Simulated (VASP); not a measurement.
# In16B (a cell with a defect) in VASP: a series of runs

The runs below take In16B (a cell with a defect) through single point, with PBEsol.

All numbers are computed with VASP 6.6.1; they aren't measurements. Logs are shortened: lines on timing, memory, paths and dates and some standing lists are left out, and cuts for length are marked.

## Step 1: The cell of the first run

The cell holds a defect, 17 atoms: a = 6.430 Å, b = 6.430 Å, c = 9.864 Å, α = 90.00°, β = 90.00°, γ = 90.00°.

## Step 2: Single point, PBEsol

INCAR reads:

```
PREC = Accurate
ENCUT = 520
EDIFF = 1E-6
ISMEAR = -1
SIGMA = 0.15
LREAL = Auto
LASPH = T
NELM = 100
ALGO = Normal
ISIF = 2
LWAVE = F
LCHARG = F
GGA = PS
NBANDS = 120
```

KPOINTS reads:

```
Automatic mesh
0
Gamma
  2 2 1
```

POSCAR reads:

```
In16B
1.0
    6.4300000000      0.0000000000      0.0000000000
    0.0000000000      6.4300000000      0.0000000000
    0.0000000000      0.0000000000      9.8640000000
In B
16 1
Direct
    0.0053032659      0.0146189736      0.0674776967
    0.4671073095     -0.0099688958      0.0265004055
   -0.0487713841      0.4702488336      0.0061334144
    0.0104976672      0.0311975117      0.4668795620
    0.3374805599      0.2993001555      0.2451743715
    0.4947744946      0.5197667185     -0.0226682887
    0.5220373250     -0.0388802488      0.5216545012
    0.7623172628      0.2162830482      0.2662104623
   -0.0260808709      0.4578693624      0.4866585564
    0.2595178849      0.8095334370      0.2870437956
    0.2649766719      0.2915085537      0.7751013788
    0.5188491446      0.4548367030      0.4751317924
    0.7522395023      0.7491757387      0.2397404704
    0.7975272162      0.2592068429      0.7663017032
    0.1453343701      0.7233592535      0.7064274128
    0.7443234837      0.7542768274      0.6965531225
    0.1979937792      0.7427838258     -0.0486719384
```

Potentials or basis: VASP PAW PBE potentials, release 64 (In_d, B).

Command:

```console
> cat potpaw_PBE.64/In_d/POTCAR potpaw_PBE.64/B/POTCAR > POTCAR
> mpirun -np 1 vasp_std > vasp.out
```

OUTCAR:

```text
PREC = Accurate
   ENCUT = 520
   EDIFF = 1E-6
   ISMEAR = -1
   LREAL = Auto
   LASPH = T
   NELM = 100
   ISIF = 2
   GGA = PS

 ion  position               nearest neighbor table
   1  0.005  0.015  0.067-  17 2.43   8 2.82  13 2.91   2 3.00   3 3.01  10 3.02   5 3.31   2 3.49
                             3 3.57  14 3.62  11 3.78   4 3.94
   2  0.467  0.990  0.027-  17 2.46   1 3.00   5 3.05   6 3.07  10 3.12  13 3.19   8 3.36  11 3.41
                             6 3.45   1 3.49  14 3.75  16 4.01
   3  0.951  0.470  0.006-  17 2.43  14 2.90   6 2.97   1 3.01  13 3.19  11 3.25   8 3.27   6 3.52
                             1 3.57   5 3.60  15 3.60  16 3.80
   4  0.010  0.031  0.467-   9 2.76  10 2.78   8 2.81  15 3.20   7 3.22  13 3.33  16 3.35   7 3.36
                             5 3.49  14 3.57   9 3.70  11 3.84   1 3.94
   5  0.337  0.299  0.245-  12 2.74   8 2.79   2 3.05   6 3.16  10 3.22   1 3.31  10 3.34   4 3.49
                             9 3.49   3 3.60   7 3.68   8 3.74  13 3.93
   6  0.495  0.520  0.977-  17 2.40  11 2.88   3 2.97   2 3.07   5 3.16  14 3.31  13 3.41   2 3.45
                             3 3.52  16 3.54  15 3.73   8 3.86  10 3.88
   7  0.522  0.961  0.522-  16 2.61  10 3.03  12 3.21   4 3.22  12 3.29   4 3.36   8 3.38  15 3.40
                            13 3.43  14 3.55  11 3.67   5 3.68
   8  0.762  0.216  0.266-   5 2.79   4 2.81   1 2.82   9 3.00  12 3.01  13 3.02   3 3.27   2 3.36
                             7 3.38  13 3.44   5 3.74   6 3.86
   9  0.974  0.458  0.487-   4 2.76  12 2.93  15 2.97   8 3.00  16 3.18  14 3.24  13 3.39   5 3.49
                            12 3.51  10 3.52  11 3.57   4 3.70
  10  0.260  0.810  0.287-   4 2.78   1 3.02   7 3.03   2 3.12   5 3.22  13 3.23  13 3.32   5 3.34
                            12 3.38   9 3.52   6 3.88
  11  0.265  0.292  0.775-   6 2.88  15 2.96  14 3.01   3 3.25   2 3.41  14 3.43  12 3.54   9 3.57
                             7 3.67   1 3.78  15 3.79   4 3.84
  12  0.519  0.455  0.475-   5 2.74   9 2.93   8 3.01   7 3.21  16 3.25   7 3.29  13 3.35  10 3.38
                             9 3.51  11 3.54  14 3.61  15 3.74
  13  0.752  0.749  0.240-   1 2.91   8 3.02   3 3.19   2 3.19  10 3.23  10 3.32   4 3.33  12 3.35
                             9 3.39   6 3.41   7 3.43   8 3.44   5 3.93
  14  0.798  0.259  0.766-   3 2.90  11 3.01   9 3.24  16 3.27   6 3.31  16 3.34  11 3.43   7 3.55
                             4 3.57  12 3.61   1 3.62   2 3.75  15 3.78
  15  0.145  0.723  0.706-  17 2.44  16 2.59  11 2.96   9 2.97   4 3.20   7 3.40   3 3.60   6 3.73
                            12 3.74  14 3.78  11 3.79  16 3.86
  16  0.744  0.754  0.697-  15 2.59   7 2.61   9 3.18  12 3.25  14 3.27  14 3.34   4 3.35   6 3.54
                             3 3.80  15 3.86   2 4.01
  17  0.198  0.743  0.951-   6 2.40   3 2.43   1 2.43  15 2.44   2 2.46

  LATTYP: Found a simple tetragonal cell.
 ALAT       =     6.4300000000
 C/A-ratio  =     1.5340590980

  Lattice vectors:

 A1 = (   6.4300000000,   0.0000000000,   0.0000000000)
 A2 = (   0.0000000000,   6.4300000000,   0.0000000000)
 A3 = (   0.0000000000,   0.0000000000,   9.8640000000)

Analysis of symmetry for initial positions (statically):
=====================================================================
 Subroutine PRICEL returns:
 Original cell was already a primitive cell.

 Routine SETGRP: Setting up the symmetry group for a
 simple tetragonal supercell.

 Subroutine GETGRP returns: Found  1 space group operations
 (whereof  1 operations were pure point group operations)
 out of a pool of 16 trial point group operations.

The static configuration has the point symmetry C_1 .

Analysis of symmetry for dynamics (positions and initial velocities):
=====================================================================
 Subroutine PRICEL returns:
 Original cell was already a primitive cell.

 Routine SETGRP: Setting up the symmetry group for a
 simple tetragonal supercell.

 Subroutine GETGRP returns: Found  1 space group operations
 (whereof  1 operations were pure point group operations)
 out of a pool of 16 trial point group operations.

The dynamic configuration has the point symmetry C_1 .

 Subroutine INISYM returns: Found  1 space group operations
 (whereof  1 operations are pure point group operations),
 and found     1 'primitive' translations

----------------------------------------------------------------------------------------

                                     Primitive cell

  volume of cell :     407.8261

  direct lattice vectors                    reciprocal lattice vectors
     6.430000000  0.000000000  0.000000000     0.155520995  0.000000000  0.000000000
     0.000000000  6.430000000  0.000000000     0.000000000  0.155520995  0.000000000
     0.000000000  0.000000000  9.864000000     0.000000000  0.000000000  0.101378751

  length of vectors
     6.430000000  6.430000000  9.864000000     0.155520995  0.155520995  0.101378751

  position of ions in fractional coordinates (direct lattice)
     0.005303266  0.014618974  0.067477697
     0.467107310  0.990031104  0.026500406
     0.951228616  0.470248834  0.006133414
     0.010497667  0.031197512  0.466879562
     0.337480560  0.299300155  0.245174371
     0.494774495  0.519766719  0.977331711
[... 9 lines left out ...]
     0.744323484  0.754276827  0.696553122
     0.197993779  0.742783826  0.951328062

  ion indices of the primitive-cell ions
   primitive index   ion index
                 1           1
                 2           2
                 3           3
                 4           4
                 5           5
                 6           6
[... 9 lines left out ...]
                16          16
                17          17

----------------------------------------------------------------------------------------

 KPOINTS: Automatic mesh

Automatic generation of k-mesh.
 Grid dimensions read from file:
 generate k-points for:    2    2    1

 Generating k-lattice:

  Cartesian coordinates                     Fractional coordinates (reciprocal lattice)
     0.077760498  0.000000000  0.000000000     0.500000000  0.000000000  0.000000000
     0.000000000  0.077760498  0.000000000     0.000000000  0.500000000  0.000000000
     0.000000000  0.000000000  0.101378751     0.000000000  0.000000000  1.000000000

  Length of vectors
     0.077760498  0.077760498  0.101378751

  Shift w.r.t. Gamma in fractional coordinates (k-lattice)
     0.000000000  0.000000000  0.000000000

 Subroutine IBZKPT returns following result:
 ===========================================

 Found      4 irreducible k-points:

 Following reciprocal coordinates:
            Coordinates               Weight
  0.000000  0.000000  0.000000      1.000000
  0.500000  0.000000  0.000000      1.000000
  0.000000  0.500000  0.000000      1.000000
  0.500000  0.500000  0.000000      1.000000
   k-points           NKPTS =      4   k-points in BZ     NKDIM =      4   number of bands    NBANDS=    120
   number of dos      NEDOS =    301   number of ions     NIONS =     17
   total plane-waves  NPLWV = 184320
   dimension x,y,z NGX =    48 NGY =   48 NGZ =   80
   dimension x,y,z NGXF=    96 NGYF=   96 NGZF=  160
   ions per type =              16   1
   NGX,Y,Z   is equivalent  to a cutoff of  12.41, 12.41, 13.48 a.u.
   NGXF,Y,Z  is equivalent  to a cutoff of  24.82, 24.82, 26.97 a.u.
 SYSTEM =  unknown system
   PREC   = accura    normal or accurate (medium, high low for compatibility)
   ISTART =      0    job   : 0-new  1-cont  2-samecut
   ICHARG =      2    charge: 1-file 2-atom 10-const
   ISPIN  =      1    spin polarized calculation?
   LNONCOLLINEAR =      F non collinear calculations
   LSORBIT =      F    spin-orbit coupling
   LASPH  =      T    aspherical Exc in radial PAW
   ENCUT  =  520.0 eV  38.22 Ry    6.18 a.u.  11.96 11.96 18.34*2*pi/ulx,y,z
   NELM   =    100;   NELMIN=  2; NELMDL= -5     # of ELM steps
   EDIFF  = 0.1E-05   stopping-criterion for ELM
   LREAL  =      T    real-space projection
   EDIFFG = 0.1E-04   stopping-criterion for IOM
   NSW    =      0    number of steps for IOM
   IBRION =     -1    ionic relax: 0-MD 1-quasi-New 2-CG
   NFREE  =      0    steps in history (QN), initial steepest desc. (CG)
   ISIF   =      2    stress and relaxation
   ISYM   =      2    0-nonsym 1-usesym 2-fastsym
   POTIM  = 0.5000    time-step for ionic-motion
   TEBEG  =    0.0;   TEEND  =   0.0 temperature during run
   PSTRESS=    0.0 pullay stress
   NELECT =     211.0000    total number of electrons
   NUPDOWN=      -1.0000    fix difference up-down
   EMIN   =  10.00;   EMAX   =-10.00  energy-range for DOS
   EFERMI =   0.00;   METHOD = LEGACY
   ISMEAR =    -1;   SIGMA  =   0.15  broadening in eV -4-tet -1-fermi 0-gaus
   EFERMI_NEDOS =   21; number of points for ismear=-14 and -15
   IALGO  =     38    algorithm
   IMIX   =      4    mixing-type and parameters
     AMIX     =   0.40;   BMIX     =  1.00
     AMIX_MAG =   1.60;   BMIX_MAG =  1.00
  volume/ion in A,a.u.               =      23.99       161.89
  Fermi-wavevector in a.u.,A,eV,Ry     =   1.314248  2.483569 23.500632  1.727248
  Thomas-Fermi vector in A             =   2.444514
   LORBIT       =      0    0 simple, 1 ext, 2 COOP (PROOUT), +10 PAW based schemes
   GGA     = PS    functional components
   LHFCALC =     F    Hartree Fock is set to
   AEXX    =    0.0000 exact exchange contribution
   IVDW    =     0    specifies the selected vdW correction
   LEPSILON=     F    determine dielectric tensor
   LRPA    =     F    only Hartree local field effects (RPA)
 non-spin polarized calculation
  energy-cutoff  :      520.00
  volume of cell :      407.83
 maximum number of plane-waves:     11000
 NGX is ok and might be reduce to    48
   NGX = 23   NGY = 23   NGZ = 37

 number of electron     211.0000018 magnetization

 Free energy of the ion-electron system (eV)
  ---------------------------------------------------
  ext. energy  EPLUGINS =         0.00000000
  ---------------------------------------------------
  free energy    TOTEN  =       -49.44946341 eV

  energy without entropy =      -48.98617381  energy(sigma->0) =      -49.21781861

 E-fermi :   8.0087     XC(G=0): -10.5847

 val. band max:        7.7743561148   @ k =   0.5000   0.0000   0.0000
 cond. band min:       8.0092462011   @ k =   0.0000   0.0000   0.0000
 fundamental gap:      0.2348900864
 Fermi energy:         8.0087026934

 k-point     1 :       0.0000    0.0000    0.0000
  band No.  band energies     occupation
      1      -7.5603      2.00000
      2      -7.4942      2.00000
      3      -7.3689      2.00000
      4      -7.3259      2.00000
      5      -7.3084      2.00000
      6      -7.2676      2.00000
[... 109 lines left out ...]
    116       9.5794      0.00006
    117       9.7148      0.00002

 k-point     2 :       0.5000    0.0000    0.0000
  band No.  band energies     occupation
      1      -7.5197      2.00000
      2      -7.4827      2.00000
      3      -7.3656      2.00000
      4      -7.2978      2.00000
      5      -7.2908      2.00000
      6      -7.2555      2.00000
[... 109 lines left out ...]
    116      10.3804      0.00000
    117      10.5821      0.00000

 k-point     3 :       0.0000    0.5000    0.0000
  band No.  band energies     occupation
      1      -7.5582      2.00000
      2      -7.4846      2.00000
      3      -7.3617      2.00000
      4      -7.3035      2.00000
      5      -7.2752      2.00000
      6      -7.2456      2.00000
[... 109 lines left out ...]
    116      10.3288      0.00000
    117      10.7474      0.00000

 k-point     4 :       0.5000    0.5000    0.0000
  band No.  band energies     occupation
      1      -7.5186      2.00000
      2      -7.4777      2.00000
      3      -7.3618      2.00000
      4      -7.2769      2.00000
      5      -7.2530      2.00000
      6      -7.2274      2.00000
[... 109 lines left out ...]
    116       9.6903      0.00003
    117       9.7345      0.00002
 [bands above 117 left out]

------------------------ aborting loop because EDIFF is reached ----------------------------------------

  FORCE on cell =-STRESS in cart. coord.  units (eV):
  Direction    XX          YY          ZZ          XY          YZ          ZX
  --------------------------------------------------------------------------------------
  -------------------------------------------------------------------------------------
  Total       14.4068852      8.7980418     17.0066156     -3.0016178      2.5963104      3.6942326
  in kB       56.5985973     34.5638089     66.8118455    -11.7920947     10.1998124     14.5130874
  external PRESSURE =      52.6580839 kB  Pullay stress =       0.0000000 kB

 VOLUME and BASIS-vectors are now :
 -----------------------------------------------------------------------------
  energy-cutoff  :      520.00
  volume of cell :      407.83
      direct lattice vectors                 reciprocal lattice vectors
     6.430000000  0.000000000  0.000000000     0.155520995  0.000000000  0.000000000
     0.000000000  6.430000000  0.000000000     0.000000000  0.155520995  0.000000000
     0.000000000  0.000000000  9.864000000     0.000000000  0.000000000  0.101378751

 POSITION                                       TOTAL-FORCE (eV/Angst)
 -----------------------------------------------------------------------------------
      0.03410      0.09400      0.66560         0.324152     -0.116881     -1.479880
      3.00350      6.36590      0.26140         0.307653      0.106967     -0.930756
      6.11640      3.02370      0.06050         0.419091      0.569780      0.584865
      0.06750      0.20060      4.60530         0.158473     -0.518496      0.988369
      2.17000      1.92450      2.41840        -1.353779      0.138728     -1.115955
      3.18140      3.34210      9.64040         0.188586      0.267209      0.267697
[... 9 lines left out ...]
      4.78600      4.85000      6.87080        -1.216290     -0.511325      1.494423
      1.27310      4.77610      9.38390        -0.054252     -0.121851      0.108279
 -----------------------------------------------------------------------------------
    total drift:                                0.002879     -0.042696      0.037875

  FREE ENERGIE OF THE ION-ELECTRON SYSTEM (eV)
  ---------------------------------------------------
  free  energy   TOTEN  =       -49.4494634138 eV

  energy  without entropy=      -48.9861738101  energy(sigma->0) =      -49.21781861
```

It took 10 min on 1 thread of Oxide Virtual Turin-like, shared host; peak memory 0.45 GiB.

Results:

| Item | Value |
| --- | --- |
| Free energy | -49.4495 eV |
| Pressure | 5.3 GPa |
| Largest force | 2.366 eV/Å |

Forces in eV/Å, atoms in the order of the input:
```
In   0.324 -0.117 -1.480
In   0.308  0.107 -0.931
In   0.419  0.570  0.585
In   0.158 -0.518  0.988
In  -1.354  0.139 -1.116
In   0.189  0.267  0.268
In  -1.018  1.185 -0.789
In  -0.194  0.539 -0.395
In   0.387  0.687 -0.228
In   0.495 -1.047 -0.259
In   0.411 -0.944 -0.456
In  -0.005  0.372  1.291
In  -0.229 -0.745  0.421
In  -0.839 -0.454 -0.073
In   2.218  0.593  0.571
In  -1.216 -0.511  1.494
B   -0.054 -0.122  0.108
```

Stress tensor (GPa, compression positive):
```
 5.66 -1.18  1.45
-1.18  3.46  1.02
 1.45  1.02  6.68
```

Caveat: the k points lie up to 0.64 Å⁻¹ apart; the PAW data sets were made with another functional, which shifts forces and pressure a little; spin-orbit coupling is left out, which moves the levels of the heavy elements.

[end of part 1 of 2]
